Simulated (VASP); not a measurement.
# CaI2 (P-3m1) in VASP: a series of runs

CaI2 is run at these levels: LDA, r2SCAN; tasks: electric field gradients.

All numbers are computed with VASP 6.6.1; they aren't measurements. Logs are shortened: lines on timing, memory, paths and dates and some standing lists are left out, and cuts for length are marked.

## Step 1: The cell of the first run

It takes space group P-3m1 (No. 164, trigonal). Conventional cell: a = 4.480 Å, b = 4.480 Å, c = 6.960 Å, α = 90.00°, β = 90.00°, γ = 120.00°. Within 4.1 Å of I (site symmetry 3m) lie 3 Ca at 3.11 Å. Within 4.1 Å of Ca (site symmetry -3m) lie 6 I at 3.11 Å.

## Step 2: Electric field gradients, LDA

The input, INCAR:

```
  PREC = Accurate
  ENCUT = 520
  EDIFF = 1E-8
  ISMEAR = 0
  SIGMA = 0.01
  LREAL = False
  LASPH = True
  NELM = 80
  ALGO = Normal
  ISIF = 2
  LWAVE = False
  LCHARG = False
  GGA = CA
  LEFG = True
  NBANDS = 19
```

The input, KPOINTS:

```
regular mesh
0
Gamma
  6 6 4
```

The input, POSCAR:

```
CaI2
1.0
    4.4800000000      0.0000000000      0.0000000000
   -2.2400000000      3.8797938090      0.0000000000
    0.0000000000      0.0000000000      6.9600000000
I Ca
2 1
Direct
    0.6666666667      0.3333333333      0.7507396223
    0.3333333333      0.6666666667      0.2492603777
    0.0000000000      0.0000000000      0.0000000000
```

Potentials or basis: VASP PAW LDA potentials, release 64 (I, Ca_sv).

Started as:

```
cat potpaw_LDA.64/I/POTCAR potpaw_LDA.64/Ca_sv/POTCAR > POTCAR
mpirun -np 1 vasp_std > vasp.out
```

OUTCAR:

```text
PREC = Accurate
   ENCUT = 520
   EDIFF = 1E-8
   ISMEAR = 0
   LREAL = False
   LASPH = True
   NELM = 80
   ISIF = 2
   GGA = CA

 ion  position               nearest neighbor table
   1  0.667  0.333  0.751-   3 3.11   3 3.11   3 3.11
   2  0.333  0.667  0.249-   3 3.11   3 3.11   3 3.11
   3  0.000  0.000  0.000-   1 3.11   2 3.11   1 3.11   2 3.11   1 3.11   2 3.11

  LATTYP: Found a hexagonal cell.
 ALAT       =     4.4800000000
 C/A-ratio  =     1.5535714286

  Lattice vectors:

 A1 = (   4.4800000000,   0.0000000000,   0.0000000000)
 A2 = (  -2.2400000000,   3.8797938090,   0.0000000000)
 A3 = (   0.0000000000,   0.0000000000,   6.9600000000)

Analysis of symmetry for initial positions (statically):
=====================================================================
 Subroutine PRICEL returns:
 Original cell was already a primitive cell.

 Routine SETGRP: Setting up the symmetry group for a
 hexagonal supercell.

 Subroutine GETGRP returns: Found 12 space group operations
 (whereof 12 operations were pure point group operations)
 out of a pool of 24 trial point group operations.

The static configuration has the point symmetry D_3d.

Analysis of symmetry for dynamics (positions and initial velocities):
=====================================================================
 Subroutine PRICEL returns:
 Original cell was already a primitive cell.

 Routine SETGRP: Setting up the symmetry group for a
 hexagonal supercell.

 Subroutine GETGRP returns: Found 12 space group operations
 (whereof 12 operations were pure point group operations)
 out of a pool of 24 trial point group operations.

The dynamic configuration has the point symmetry D_3d.

 Subroutine INISYM returns: Found 12 space group operations
 (whereof 12 operations are pure point group operations),
 and found     1 'primitive' translations

----------------------------------------------------------------------------------------

                                     Primitive cell

  volume of cell :     120.9751

  direct lattice vectors                    reciprocal lattice vectors
     4.480000000  0.000000000  0.000000000     0.223214286  0.128872828  0.000000000
    -2.240000000  3.879793809  0.000000000     0.000000000  0.257745656  0.000000000
     0.000000000  0.000000000  6.960000000     0.000000000  0.000000000  0.143678161

  length of vectors
     4.480000000  4.480000000  6.960000000     0.257745656  0.257745656  0.143678161

  position of ions in fractional coordinates (direct lattice)
     0.666666667  0.333333333  0.750739622
     0.333333333  0.666666667  0.249260378
     0.000000000  0.000000000  0.000000000

  ion indices of the primitive-cell ions
   primitive index   ion index
                 1           1
                 2           2
                 3           3

----------------------------------------------------------------------------------------

 KPOINTS: regular mesh

Automatic generation of k-mesh.
 Grid dimensions read from file:
 generate k-points for:    6    6    4

 Generating k-lattice:

  Cartesian coordinates                     Fractional coordinates (reciprocal lattice)
     0.037202381  0.021478805  0.000000000     0.166666667 -0.000000000  0.000000000
     0.000000000  0.042957609  0.000000000     0.000000000  0.166666667  0.000000000
     0.000000000  0.000000000  0.035919540     0.000000000  0.000000000  0.250000000

  Length of vectors
     0.042957609  0.042957609  0.035919540

  Shift w.r.t. Gamma in fractional coordinates (k-lattice)
     0.000000000  0.000000000  0.000000000

 Subroutine IBZKPT returns following result:
 ===========================================

 Found     24 irreducible k-points:

 Following reciprocal coordinates:
            Coordinates               Weight
  0.000000  0.000000  0.000000      1.000000
  0.166667  0.000000  0.000000      6.000000
  0.333333  0.000000  0.000000      6.000000
  0.500000  0.000000  0.000000      3.000000
  0.166667  0.166667  0.000000      6.000000
  0.333333  0.166667  0.000000     12.000000
[... 16 lines left out ...]
  0.333333  0.166667  0.500000     12.000000
  0.333333  0.333333  0.500000      2.000000
   k-points           NKPTS =     24   k-points in BZ     NKDIM =     24   number of bands    NBANDS=     19
   number of dos      NEDOS =    301   number of ions     NIONS =      3
   total plane-waves  NPLWV =  69984
   dimension x,y,z NGX =    36 NGY =   36 NGZ =   54
   dimension x,y,z NGXF=    72 NGYF=   72 NGZF=  108
   ions per type =               2   1
   NGX,Y,Z   is equivalent  to a cutoff of  13.36, 13.36, 12.90 a.u.
   NGXF,Y,Z  is equivalent  to a cutoff of  26.72, 26.72, 25.80 a.u.
 SYSTEM =  unknown system
   PREC   = accura    normal or accurate (medium, high low for compatibility)
   ISTART =      0    job   : 0-new  1-cont  2-samecut
   ICHARG =      2    charge: 1-file 2-atom 10-const
   ISPIN  =      1    spin polarized calculation?
   LNONCOLLINEAR =      F non collinear calculations
   LSORBIT =      F    spin-orbit coupling
   LASPH  =      T    aspherical Exc in radial PAW
   ENCUT  =  520.0 eV  38.22 Ry    6.18 a.u.   8.33  8.33 12.94*2*pi/ulx,y,z
   NELM   =     80;   NELMIN=  2; NELMDL= -5     # of ELM steps
   EDIFF  = 0.1E-07   stopping-criterion for ELM
   LREAL  =      F    real-space projection
   EDIFFG = 0.1E-06   stopping-criterion for IOM
   NSW    =      0    number of steps for IOM
   IBRION =     -1    ionic relax: 0-MD 1-quasi-New 2-CG
   NFREE  =      0    steps in history (QN), initial steepest desc. (CG)
   ISIF   =      2    stress and relaxation
   ISYM   =      2    0-nonsym 1-usesym 2-fastsym
   POTIM  = 0.5000    time-step for ionic-motion
   TEBEG  =    0.0;   TEEND  =   0.0 temperature during run
   PSTRESS=    0.0 pullay stress
   NELECT =      24.0000    total number of electrons
   NUPDOWN=      -1.0000    fix difference up-down
   EMIN   =  10.00;   EMAX   =-10.00  energy-range for DOS
   EFERMI =   0.00;   METHOD = LEGACY
   ISMEAR =     0;   SIGMA  =   0.01  broadening in eV -4-tet -1-fermi 0-gaus
   EFERMI_NEDOS =   21; number of points for ismear=-14 and -15
   IALGO  =     38    algorithm
   IMIX   =      4    mixing-type and parameters
     AMIX     =   0.40;   BMIX     =  1.00
     AMIX_MAG =   1.60;   BMIX_MAG =  1.00
  volume/ion in A,a.u.               =      40.33       272.13
  Fermi-wavevector in a.u.,A,eV,Ry     =   0.954802  1.804314 12.403706  0.911647
  Thomas-Fermi vector in A             =   2.083582
   LORBIT       =      0    0 simple, 1 ext, 2 COOP (PROOUT), +10 PAW based schemes
   GGA     = CA    functional components
   LHFCALC =     F    Hartree Fock is set to
   AEXX    =    0.0000 exact exchange contribution
   IVDW    =     0    specifies the selected vdW correction
   LEPSILON=     F    determine dielectric tensor
   LRPA    =     F    only Hartree local field effects (RPA)
 non-spin polarized calculation
 Gauss-broadening in eV      SIGMA  =   0.01
  energy-cutoff  :      520.00
  volume of cell :      120.98
 maximum number of plane-waves:      3272
 NGX is ok and might be reduce to    36
   NGX = 17   NGY = 17   NGZ = 25

 number of electron      23.9999999 magnetization

 Free energy of the ion-electron system (eV)
  ---------------------------------------------------
  ext. energy  EPLUGINS =         0.00000000
  ---------------------------------------------------
  free energy    TOTEN  =       -11.14097268 eV

  energy without entropy =      -11.14097268  energy(sigma->0) =      -11.14097268

 E-fermi :   1.5094     XC(G=0):  -8.2425

 val. band max:        1.3827365232   @ k =   0.0000   0.0000   0.0000
 cond. band min:       4.6950857691   @ k =   0.5000   0.0000   0.0000
 fundamental gap:      3.3123492459
 Fermi energy:         1.5094025879

 k-point     1 :       0.0000    0.0000    0.0000
  band No.  band energies     occupation
      1     -37.9756      2.00000
      2     -19.3093      2.00000
      3     -19.2752      2.00000
      4     -19.2752      2.00000
      5     -10.2376      2.00000
      6      -9.7145      2.00000
[... 11 lines left out ...]
     18       6.7326      0.00000
     19       6.7326      0.00000
[... 485 lines left out ...]
 k-point    24 :       0.3333    0.3333    0.5000
  band No.  band energies     occupation
      1     -37.9734      2.00000
      2     -19.3059      2.00000
      3     -19.3059      2.00000
      4     -19.2940      2.00000
      5      -9.7398      2.00000
      6      -9.7398      2.00000
[... 11 lines left out ...]
     18       8.2076      0.00000
     19       8.2132      0.00000

------------------------ aborting loop because EDIFF is reached ----------------------------------------

  FORCE on cell =-STRESS in cart. coord.  units (eV):
  Direction    XX          YY          ZZ          XY          YZ          ZX
  --------------------------------------------------------------------------------------
  -------------------------------------------------------------------------------------
  Total       -1.0522028     -1.0522028     -0.7782091      0.0000000      0.0000000     -0.0000000
  in kB      -13.9352304    -13.9352304    -10.3064951      0.0000000      0.0000000     -0.0000000
  external PRESSURE =     -12.7256520 kB  Pullay stress =       0.0000000 kB

 VOLUME and BASIS-vectors are now :
 -----------------------------------------------------------------------------
  energy-cutoff  :      520.00
  volume of cell :      120.98
      direct lattice vectors                 reciprocal lattice vectors
     4.480000000  0.000000000  0.000000000     0.223214286  0.128872828  0.000000000
    -2.240000000  3.879793809  0.000000000     0.000000000  0.257745656  0.000000000
     0.000000000  0.000000000  6.960000000     0.000000000  0.000000000  0.143678161

 POSITION                                       TOTAL-FORCE (eV/Angst)
 -----------------------------------------------------------------------------------
      2.24000      1.29326      5.22515         0.000000     -0.000000      0.085399
     -0.00000      2.58653      1.73485        -0.000000      0.000000     -0.085399
      0.00000      0.00000      0.00000        -0.000000      0.000000      0.000000
 -----------------------------------------------------------------------------------
    total drift:                                0.000000      0.000000     -0.000000

  FREE ENERGIE OF THE ION-ELECTRON SYSTEM (eV)
  ---------------------------------------------------
  free  energy   TOTEN  =       -11.1409726780 eV

  energy  without entropy=      -11.1409726780  energy(sigma->0) =      -11.14097268

 Electric field gradients (V/A^2)
---------------------------------------------------------------------
 ion       V_xx      V_yy      V_zz      V_xy      V_xz      V_yz
---------------------------------------------------------------------
   1      14.224    14.224   -28.448    -0.000    -0.000     0.000
   2      14.224    14.224   -28.448    -0.000    -0.000     0.000
   3      -1.528    -1.528     3.056     0.000     0.000    -0.000
---------------------------------------------------------------------

 Electric field gradients after diagonalization (V/A^2)
 (convention: |V_zz| > |V_xx| > |V_yy|)
----------------------------------------------------------------------
 ion       V_xx      V_yy      V_zz     asymmetry (V_yy - V_xx)/ V_zz
----------------------------------------------------------------------
   1      14.224    14.224   -28.448       0.000
   2      14.224    14.224   -28.448       0.000
   3      -1.528    -1.528     3.056       0.000
----------------------------------------------------------------------

           NMR quadrupolar parameters

 Cq : quadrupolar parameter    Cq=e*Q*V_zz/h
 eta: asymmetry parameters     (V_yy - V_xx)/ V_zz
 Q  : nuclear electric quadrupole moment in mb (millibarn)
----------------------------------------------------------------------
 ion       Cq(MHz)       eta       Q (mb)
----------------------------------------------------------------------
   1      -0.069       0.000       1.000
   2      -0.069       0.000       1.000
   3       0.007       0.000       1.000
----------------------------------------------------------------------
```

It took 48 s on 1 thread of Intel Xeon Platinum 8488C (Sapphire Rapids), shared host; peak memory 0.22 GiB.

Results:

```yaml
Free_energy: -11.1410 eV
Pressure: -1.3 GPa
Largest_force: 0.085 eV/Å
Band_gap_on_the_k_mesh: 3.31 eV, indirect (least direct gap 3.89 eV)
```

Forces on the atoms (eV/Å):
```
I    0.000  0.000  0.085
I    0.000  0.000 -0.085
Ca   0.000  0.000  0.000
```

Stress tensor (GPa, compression positive):
```
-1.39  0.00  0.00
 0.00 -1.39  0.00
 0.00  0.00 -1.03
```

Electric field gradients, principal values (V/Å²):
| atom | least | middle | greatest (by size) |
| --- | --- | --- | --- |
| 1 I | 14.224 | 14.224 | -28.448 |
| 2 I | 14.224 | 14.224 | -28.448 |
| 3 Ca | -1.528 | -1.528 | 3.056 |

Caveat: without QUAD_EFG the Cq values of the log hold for a quadrupole moment of 1 mb, not for the nuclei; spin-orbit coupling is left out, which moves the levels of the heavy elements. A k mesh can miss the band edges.

## Step 3: Electric field gradients, r2SCAN

This run uses another cell than the first one, of 42.68 Å³/atom, 1.058 times its volume.

The input, POSCAR:

```
CaI2
1.0
    4.5180149672      0.0000000000      0.0000000000
   -2.2590074836      3.9127157363      0.0000000000
    0.0000000000      0.0000000000      7.2425086470
I Ca
2 1
Direct
    0.6666666667      0.3333333333      0.7566964514
    0.3333333333      0.6666666667      0.2433035486
    0.0000000000      0.0000000000      0.0000000000
```

The input, INCAR.step1:

```
PREC = Accurate
ENCUT = 520
ISMEAR = 0
SIGMA = 0.01
LREAL = F
LASPH = T
NELM = 100
NBANDS = 19
GGA = PE
ALGO = Normal
EDIFF = 1E-4
LWAVE = T
LCHARG = F
```

The input, INCAR.step2:

```
PREC = Accurate
ENCUT = 520
EDIFF = 1E-8
ISMEAR = 0
SIGMA = 0.01
LREAL = F
LASPH = T
NELM = 100
ALGO = Normal
ISIF = 2
LWAVE = F
LCHARG = F
METAGGA = R2SCAN
LMIXTAU = T
LEFG = T
NBANDS = 19
ISTART = 1
```

The input, KPOINTS:

```
regular mesh
0
Gamma
  6 6 3
```

Potentials or basis: VASP PAW PBE potentials, release 64 (I, Ca_sv).

Started as:

```
cat potpaw_PBE.64/I/POTCAR potpaw_PBE.64/Ca_sv/POTCAR > POTCAR
cp INCAR.step1 INCAR
mpirun -np 1 vasp_std > vasp.out
cp INCAR.step2 INCAR
mpirun -np 1 vasp_std > vasp.out
```

OUTCAR:

```text
PREC = Accurate
   ENCUT = 520
   EDIFF = 1E-8
   ISMEAR = 0
   LREAL = F
   LASPH = T
   NELM = 100
   ISIF = 2
   METAGGA = R2SCAN
   ISTART = 1

 ion  position               nearest neighbor table
   1  0.667  0.333  0.757-   3 3.15   3 3.15   3 3.15
   2  0.333  0.667  0.243-   3 3.15   3 3.15   3 3.15
   3  0.000  0.000  0.000-   1 3.15   2 3.15   1 3.15   2 3.15   1 3.15   2 3.15

  LATTYP: Found a hexagonal cell.
 ALAT       =     4.5180149672
 C/A-ratio  =     1.6030289186

  Lattice vectors:

 A1 = (   4.5180149672,   0.0000000000,   0.0000000000)
 A2 = (  -2.2590074836,   3.9127157363,   0.0000000000)
 A3 = (   0.0000000000,   0.0000000000,   7.2425086470)

Analysis of symmetry for initial positions (statically):
=====================================================================
 Subroutine PRICEL returns:
 Original cell was already a primitive cell.

 Routine SETGRP: Setting up the symmetry group for a
 hexagonal supercell.

 Subroutine GETGRP returns: Found 12 space group operations
 (whereof 12 operations were pure point group operations)
 out of a pool of 24 trial point group operations.

The static configuration has the point symmetry D_3d.

Analysis of symmetry for dynamics (positions and initial velocities):
=====================================================================
 Subroutine PRICEL returns:
 Original cell was already a primitive cell.

 Routine SETGRP: Setting up the symmetry group for a
 hexagonal supercell.

[... 158 lines left out ...]
      3     -20.8110      2.00000
      4     -20.8109      2.00000
      5     -10.9687      2.00000
      6     -10.5143      2.00000
[... 351 lines left out ...]
      6     -10.5062      2.00000
[... 11 lines left out ...]
     18       8.1710      0.00000
     19       8.6194      0.00000

------------------------ aborting loop because EDIFF is reached ----------------------------------------

  FORCE on cell =-STRESS in cart. coord.  units (eV):
  Direction    XX          YY          ZZ          XY          YZ          ZX
  --------------------------------------------------------------------------------------
  -------------------------------------------------------------------------------------
  Total        0.0750618      0.0750618      0.0616021      0.0000000      0.0000000      0.0000000
  in kB        0.9393226      0.9393226      0.7708873      0.0000000      0.0000000      0.0000000
  external PRESSURE =       0.8831775 kB  Pullay stress =       0.0000000 kB

 VOLUME and BASIS-vectors are now :
 -----------------------------------------------------------------------------
  energy-cutoff  :      520.00
  volume of cell :      128.03
      direct lattice vectors                 reciprocal lattice vectors
     4.518014967  0.000000000  0.000000000     0.221336141  0.127788481  0.000000000
    -2.259007484  3.912715736  0.000000000     0.000000000  0.255576962  0.000000000
     0.000000000  0.000000000  7.242508647     0.000000000  0.000000000  0.138073705

 POSITION                                       TOTAL-FORCE (eV/Angst)
 -----------------------------------------------------------------------------------
      2.25901      1.30424      5.48038        -0.000000      0.000000     -0.019992
     -0.00000      2.60848      1.76213         0.000000     -0.000000      0.019992
      0.00000      0.00000      0.00000        -0.000000      0.000000     -0.000000
 -----------------------------------------------------------------------------------
    total drift:                               -0.000000      0.000000     -0.000000

  FREE ENERGIE OF THE ION-ELECTRON SYSTEM (eV)
  ---------------------------------------------------
  free  energy   TOTEN  =       -61.7294232494 eV

  energy  without entropy=      -61.7294232494  energy(sigma->0) =      -61.72942325

 Electric field gradients (V/A^2)
---------------------------------------------------------------------
 ion       V_xx      V_yy      V_zz      V_xy      V_xz      V_yz
---------------------------------------------------------------------
   1      11.518    11.518   -23.035     0.000     0.000    -0.000
   2      11.518    11.518   -23.035     0.000     0.000    -0.000
   3      -1.383    -1.383     2.766     0.001     0.000    -0.000
---------------------------------------------------------------------

 Electric field gradients after diagonalization (V/A^2)
 (convention: |V_zz| > |V_xx| > |V_yy|)
----------------------------------------------------------------------
 ion       V_xx      V_yy      V_zz     asymmetry (V_yy - V_xx)/ V_zz
----------------------------------------------------------------------
   1      11.518    11.518   -23.035       0.000
   2      11.518    11.518   -23.035       0.000
   3      -1.384    -1.383     2.766       0.000
----------------------------------------------------------------------

           NMR quadrupolar parameters

 Cq : quadrupolar parameter    Cq=e*Q*V_zz/h
 eta: asymmetry parameters     (V_yy - V_xx)/ V_zz
 Q  : nuclear electric quadrupole moment in mb (millibarn)
----------------------------------------------------------------------
 ion       Cq(MHz)       eta       Q (mb)
----------------------------------------------------------------------
   1      -0.056       0.000       1.000
   2      -0.056       0.000       1.000
   3       0.007       0.000       1.000
----------------------------------------------------------------------
```

It took 2.1 min on 1 thread of Intel Xeon Platinum 8488C (Sapphire Rapids), shared host; peak memory 0.29 GiB.

What came out:

```
Free energy            : -61.7294 eV
Pressure               : 0.1 GPa
Largest force          : 0.020 eV/Å
Band gap on the k mesh : 4.15 eV, indirect (least direct gap 4.81 eV)
```

Forces in eV/Å, atoms in the order of the input:
```
I    0.000  0.000 -0.020
I    0.000  0.000  0.020
Ca   0.000  0.000  0.000
```

Electric field gradients, principal values (V/Å²):
```
atom   least  middle  greatest (by size)
 1 I  11.518  11.518             -23.035
 2 I  11.518  11.518             -23.035
3 Ca  -1.383  -1.384               2.766
```

Caveat: without QUAD_EFG the Cq values of the log hold for a quadrupole moment of 1 mb, not for the nuclei; the PAW data sets were made with another functional, which shifts forces and pressure a little; spin-orbit coupling is left out, which moves the levels of the heavy elements. r2SCAN opens gaps a little over a GGA but as a rule still falls short of measured ones.
